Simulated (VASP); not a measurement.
# Shielding tensors and field gradients of BaF2

Wanted: the shieldings and field gradients at the nuclei of BaF2. The cell has space group P6_3/mmc, a computed entry that need not be the common form of this compound. The start is a computed cell from the Materials Project.

Program: VASP 6.6.1. Level of theory: LDA; plane waves and PAW (Ba_sv, F), in the first sound run; inputs show where later runs differ. Results are calculated unless marked as measured.

### Step 1. The starting structure

The structure is hexagonal, space group P6_3/mmc (No. 194). The conventional cell has a = 4.455 Å, b = 4.455 Å, c = 6.217 Å, α = 90.00°, β = 90.00°, γ = 120.00°. Ba has 11 F at 2.57 to 3.11 Å nearest. Nearest to F lie 5 Ba at 2.57 to 3.11 Å. Nearest to F lie 6 F at 3.01 Å and 6 Ba at 3.01 Å. Farther neighbours and most contacts between anions are not listed.

As a file:

```cif
data_structure
_symmetry_space_group_name_H-M 'P6_3/mmc'
_symmetry_Int_Tables_number 194
_cell_length_a 4.4554
_cell_length_b 4.4554
_cell_length_c 6.2167
_cell_angle_alpha 90.000
_cell_angle_beta 90.000
_cell_angle_gamma 120.000
_cell_volume 106.87
loop_
_atom_site_label
_atom_site_type_symbol
_atom_site_symmetry_multiplicity
_atom_site_Wyckoff_symbol
_atom_site_fract_x
_atom_site_fract_y
_atom_site_fract_z
_atom_site_occupancy
Ba1 Ba 2 c 0.66667 0.33333 0.75000 1
F1 F 2 d 0.33333 0.66667 0.75000 1
F2 F 2 a 0.00000 0.00000 0.00000 1
```

### Step 2. Ground state

A ground-state run shows first whether the cell has a gap, which the next steps need; its size sets how fine their mesh has to be.

The input, INCAR:

```
SYSTEM = BaF2
PREC = Accurate
ENCUT = 520
EDIFF = 1E-07
NELM = 100
ISMEAR = 0
SIGMA = 0.01
LREAL = .FALSE.
ALGO = Normal
GGA = CA
NBANDS = 30
LORBIT = 11
LWAVE = .FALSE.
LCHARG = .FALSE.
KPAR = 2
```

The input, POSCAR:

```
BaF2
1.0
    4.4553904660      0.0000000000      0.0000000000
   -2.2276952330      3.8584813274      0.0000000000
    0.0000000000      0.0000000000      6.2166700000
Ba F
2 4
Direct
    0.6666666667      0.3333333333      0.7500000000
    0.3333333333      0.6666666667      0.2500000000
    0.3333333333      0.6666666667      0.7500000000
    0.6666666667      0.3333333333      0.2500000000
    0.0000000000      0.0000000000      0.0000000000
    0.0000000000      0.0000000000      0.5000000000
```

The input, KPOINTS:

```
Automatic mesh
0
Gamma
5 5 3
0 0 0
```

Potentials, in the order of the species: Ba_sv and F (PBE family, release 64).

Launch:

```bash
$ mpirun -np 2 vasp_std
```

Log:

```text
[banner, memory and clock lines left out]
running    2 mpi-ranks, on    1 nodes
 distrk:  each k-point on    1 cores,    2 groups
 distr:  one band on    1 cores,    1 groups

 POSCAR found type information on POSCAR BaF
 POSCAR found :  2 types and       6 ions
|                                                                             |
|               ----> ADVICE to this user running VASP <----                  |
|                                                                             |
|     You enforced a specific xc type in the INCAR file but a different       |
|     [... a line on the potential file left out ...]
|     I HOPE YOU KNOW WHAT YOU ARE DOING!                                     |
|                                                                             |

 LDA part: xc-table for (Slater(with rela. corr.)+CA(PZ))
 , standard interpolation
 POSCAR, INCAR and KPOINTS ok, starting setup
 FFT: planning ... GRIDC
 FFT: planning ... GRID_SOFT
 FFT: planning ... GRID
 WAVECAR not read
 entering main loop
       N       E                     dE             d eps       ncg     rms          rms(c)
DAV:   1     0.336102579891E+03    0.33610E+03   -0.24868E+04   600   0.149E+03
DAV:   2    -0.198058644496E+02   -0.35591E+03   -0.34254E+03   858   0.321E+02
DAV:   3    -0.387080673973E+02   -0.18902E+02   -0.18792E+02   710   0.816E+01
DAV:   4    -0.393809967260E+02   -0.67293E+00   -0.67246E+00   906   0.120E+01
DAV:   5    -0.393857367115E+02   -0.47400E-02   -0.47397E-02   688   0.115E+00    0.102E+01
DAV:   6    -0.368499586558E+02    0.25358E+01   -0.12244E+01   678   0.222E+01    0.572E+00
DAV:   7    -0.367769592194E+02    0.72999E-01   -0.80498E-01   788   0.543E+00    0.291E+00
DAV:   8    -0.367177890165E+02    0.59170E-01   -0.11401E-01   718   0.255E+00    0.541E-01
DAV:   9    -0.367152585085E+02    0.25305E-02   -0.14017E-02   768   0.703E-01    0.148E-01
DAV:  10    -0.367155711892E+02   -0.31268E-03   -0.18216E-03   798   0.266E-01    0.693E-02
DAV:  11    -0.367155699113E+02    0.12779E-05   -0.33770E-04   734   0.135E-01    0.247E-02
DAV:  12    -0.367155648249E+02    0.50864E-05   -0.12032E-04   804   0.649E-02    0.106E-02
DAV:  13    -0.367155635934E+02    0.12315E-05   -0.11515E-05   708   0.208E-02    0.581E-03
DAV:  14    -0.367155630571E+02    0.53629E-06   -0.45821E-06   714   0.154E-02    0.123E-03
DAV:  15    -0.367155630524E+02    0.47007E-08   -0.25815E-07   620   0.331E-03
   1 F= -.36715563E+02 E0= -.36715563E+02  d E =-.393033E-70
```

The job ended after 22 s (2 MPI ranks of AMD EPYC 7R43, shared host; peak memory 0.34 GiB).

The logs omit lines about the potential files and the build; timing stands in the text.

OUTCAR, selected parts (step 2):

```text
ion  position               nearest neighbor table
   1  0.667  0.333  0.750-   3 2.57   3 2.57   3 2.57   6 3.01   5 3.01   5 3.01   6 3.01   5 3.01
                             6 3.01   4 3.11   4 3.11   2 4.03   2 4.03   2 4.03   2 4.03   2 4.03
   2  0.333  0.667  0.250-   4 2.57   4 2.57   4 2.57   6 3.01   5 3.01   6 3.01   5 3.01   6 3.01
                             5 3.01   3 3.11   3 3.11   1 4.03   1 4.03   1 4.03   1 4.03   1 4.03
   3  0.333  0.667  0.750-   1 2.57   1 2.57   1 2.57   2 3.11   2 3.11
   4  0.667  0.333  0.250-   2 2.57   2 2.57   2 2.57   1 3.11   1 3.11
   5  0.000  0.000  0.000-   1 3.01   2 3.01   1 3.01   2 3.01   1 3.01   2 3.01
   6  0.000  0.000  0.500-   1 3.01   2 3.01   1 3.01   2 3.01   1 3.01   2 3.01

  LATTYP: Found a hexagonal cell.
 ALAT       =     4.4553904660
 C/A-ratio  =     1.3953142934

 Subroutine GETGRP returns: Found 24 space group operations
 (whereof 12 operations were pure point group operations)

The static configuration has the point symmetry D_3d.
 The point group associated with its full space group is D_6h.

 Found     10 irreducible k-points:

   k-points           NKPTS =     10   k-points in BZ     NKDIM =     10   number of bands    NBANDS=     30

   dimension x,y,z NGX =    36 NGY =   36 NGZ =   48
   dimension x,y,z NGXF=    72 NGYF=   72 NGZF=   96

   ENCUT  =  520.0 eV  38.22 Ry    6.18 a.u.   8.28  8.28 11.56*2*pi/ulx,y,z

   NELECT =      48.0000    total number of electrons

 k-points in reciprocal lattice and weights: Automatic mesh
   0.00000000  0.00000000  0.00000000       0.013
   0.20000000  0.00000000  0.00000000       0.080
   0.40000000  0.00000000  0.00000000       0.080
   0.20000000  0.20000000  0.00000000       0.080
   0.40000000  0.20000000  0.00000000       0.080
   0.00000000  0.00000000  0.33333333       0.027
   0.20000000  0.00000000  0.33333333       0.160
   0.40000000  0.00000000  0.33333333       0.160
   0.20000000  0.20000000  0.33333333       0.160
   0.40000000  0.20000000  0.33333333       0.160

 average (electrostatic) potential at core
       1 -36.8817       2 -36.8817       3 -77.1337       4 -77.1337       5 -76.1730
       6 -76.1730

 E-fermi :  -0.9226

 k-point     1 :       0.0000    0.0000    0.0000
  band No.  band energies     occupation
    ...
     20      -1.9402      2.00000
     21      -1.9402      2.00000
     22      -1.3299      2.00000
     23      -1.3299      2.00000
     24      -1.0462      2.00000
     25       4.5962      0.00000
     26       5.6926      0.00000
     27       5.6926      0.00000
     28       7.0129      0.00000
     29       7.1002      0.00000
    ...

 k-point     2 :       0.2000    0.0000    0.0000
  band No.  band energies     occupation
    ...
     20      -1.9153      2.00000
     21      -1.8155      2.00000
     22      -1.7427      2.00000
     23      -1.4123      2.00000
     24      -1.0897      2.00000
     25       5.1318      0.00000
     26       5.8330      0.00000
     27       6.0633      0.00000
     28       6.6821      0.00000
     29       7.5595      0.00000
    ...

 k-point     3 :       0.4000    0.0000    0.0000
  band No.  band energies     occupation
    ...
     20      -1.9469      2.00000
     21      -1.8309      2.00000
     22      -1.6469      2.00000
     23      -1.5273      2.00000
     24      -1.1666      2.00000
     25       5.8429      0.00000
     26       5.9757      0.00000
     27       6.0532      0.00000
     28       6.1086      0.00000
     29       7.4323      0.00000
    ...

  Total       -4.7431707     -4.7431707     -3.7307447     -0.0000000      0.0000000     -0.0000000
  in kB      -71.1081456    -71.1081456    -55.9301675     -0.0000000      0.0000000     -0.0000000
  external PRESSURE =     -66.0488195 kB  Pullay stress =       0.0000000 kB

  energy-cutoff  :      520.00
  volume of cell :      106.87
      direct lattice vectors                 reciprocal lattice vectors
     4.455390466  0.000000000  0.000000000     0.224447219  0.129584662  0.000000000
    -2.227695233  3.858481327  0.000000000     0.000000000  0.259169325  0.000000000
     0.000000000  0.000000000  6.216670000     0.000000000  0.000000000  0.160857823

 POSITION                                       TOTAL-FORCE (eV/Angst)
 -----------------------------------------------------------------------------------
      2.22770      1.28616      4.66250         0.000000     -0.000000     -0.000000
     -0.00000      2.57232      1.55417        -0.000000      0.000000     -0.000000
     -0.00000      2.57232      4.66250         0.000000      0.000000     -0.000000
      2.22770      1.28616      1.55417        -0.000000      0.000000      0.000000
      0.00000      0.00000      0.00000         0.000000      0.000000     -0.000000
      0.00000      0.00000      3.10833         0.000000      0.000000     -0.000000
 -----------------------------------------------------------------------------------
    total drift:                               -0.000000     -0.000000     -0.000000

  FREE ENERGIE OF THE ION-ELECTRON SYSTEM (eV)
  ---------------------------------------------------
  free  energy   TOTEN  =       -36.7155630524 eV

  energy  without entropy=      -36.7155630524  energy(sigma->0) =      -36.71556305

 total charge
# of ion       s       p       d       tot
------------------------------------------
    1        1.987   5.603   0.220   7.810
    2        1.987   5.603   0.220   7.810
    3        1.727   4.340   0.000   6.068
    4        1.727   4.340   0.000   6.068
    5        1.722   4.302   0.000   6.024
    6        1.722   4.302   0.000   6.024
--------------------------------------------------
tot         10.875  28.490   0.441  39.805

[... 3 further parts left out ...]
```

The gap is read on the k-mesh alone, so it is an upper bound where the band edges lie off the mesh. Harder data sets than Ba_sv exist (the GW ones), and pressures, volumes and forces can shift noticeably with them. The PAW data sets were made with PBE, though LDA sets exist; this is a small mismatch.

A gap read on the k-mesh alone can miss the band edges.

This step gave:

```yaml
free_energy_toten: -36.72 eV
fermi_energy: -0.9226 eV
pressure: -6.605 GPa
gap_on_the_k_mesh: 5.642 eV
least_direct_gap_on_the_k_mesh: 5.642 eV
```

The cell has a gap of 5.64 eV on this mesh and a pressure of -6.6 GPa, which holds the misfit of the given cell and coordinates with this functional, and any error of cutoff, mesh and data sets. Spin-orbit coupling is left out, which can shift or reorder these edges.

(Continued in part 2 of 3.)

[Lines on the potential files, build, host, timing and source positions are cut from VASP's logs without a mark.]

[Logs are printed without paths, hosts, clocks, repeated set-up lines and the standing remarks that a program may print on its own settings, such as how far it seeks lower states.]

[Hosts, paths, dates, database ids (printed as entryN), source tags and the programs' standing remarks are cut or masked in the printed files.]
